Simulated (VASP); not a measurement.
Here is a VASP 6.6.1 calculation.

Contents of POSCAR:

```
ReOs
1.0
    2.7573303500      0.0000000000      0.0000000000
   -1.3786651800      2.3879181300      0.0000000000
    0.0000000000      0.0000000000      4.3824281800
Re Os
1 1
Direct
    0.6666666667      0.3333333333      0.5000000000
    0.0000000000      0.0000000000      0.0000000000
```

The input INCAR.step1:

```
PREC     = Accurate       # precision mode
ENCUT    = 520            # plane-wave cutoff, eV
ISMEAR   = -1             # smearing method
SIGMA    = 0.15           # smearing width, eV
LREAL    = F              # projectors in reciprocal space
LASPH    = T              # aspherical terms in the spheres
NELM     = 80             # most SCF steps
NBANDS   = 14             # bands
GGA      = PE             # functional
ALGO     = Normal         # electronic algorithm
EDIFF    = 1E-4           # SCF threshold, eV
LWAVE    = T              # write WAVECAR
LCHARG   = F              # write CHGCAR
```

Contents of INCAR.step2:

```
PREC     = Accurate       # precision mode
ENCUT    = 520            # plane-wave cutoff, eV
EDIFF    = 1E-7           # SCF threshold, eV
ISMEAR   = -1             # smearing method
SIGMA    = 0.15           # smearing width, eV
LREAL    = F              # projectors in reciprocal space
LASPH    = T              # aspherical terms in the spheres
NELM     = 80             # most SCF steps
ALGO     = Normal         # electronic algorithm
ISIF     = 2              # what is computed and relaxed
LWAVE    = F              # write WAVECAR
LCHARG   = T              # write CHGCAR
METAGGA  = R2SCAN         # meta-GGA
LMIXTAU  = T            
LELF     = T              # ELF
LVHAR    = T            
NBANDS   = 14             # bands
ISTART   = 1
```

The input KPOINTS:

```
regular mesh
0
Gamma
  5 5 3
```

Potentials or basis: VASP PAW PBE potentials, release 64 (Re, Os).

Run with:

```bash
$ cat potpaw_PBE.64/Re/POTCAR potpaw_PBE.64/Os/POTCAR > POTCAR
$ cp INCAR.step1 INCAR
$ mpirun -np 1 vasp_std > vasp.out
$ cp INCAR.step2 INCAR
$ mpirun -np 1 vasp_std > vasp.out
```

Question: Estimate the pressure.

Answer: -1.8 GPa.

Stress tensor (GPa, compression positive):
```
-2.86  0.00  0.00
 0.00 -2.86  0.00
 0.00  0.00  0.47
```

Caveat: the k points lie up to 0.53 Å⁻¹ apart; the PAW data sets were made with another functional, which shifts forces and pressure a little.

Run time: the r2SCAN single point behind this (2 atoms in its input) needed 66 s of wall time on one MPI rank of AMD EPYC 7R43 (Zen 3). The host was shared, so the time is rough.
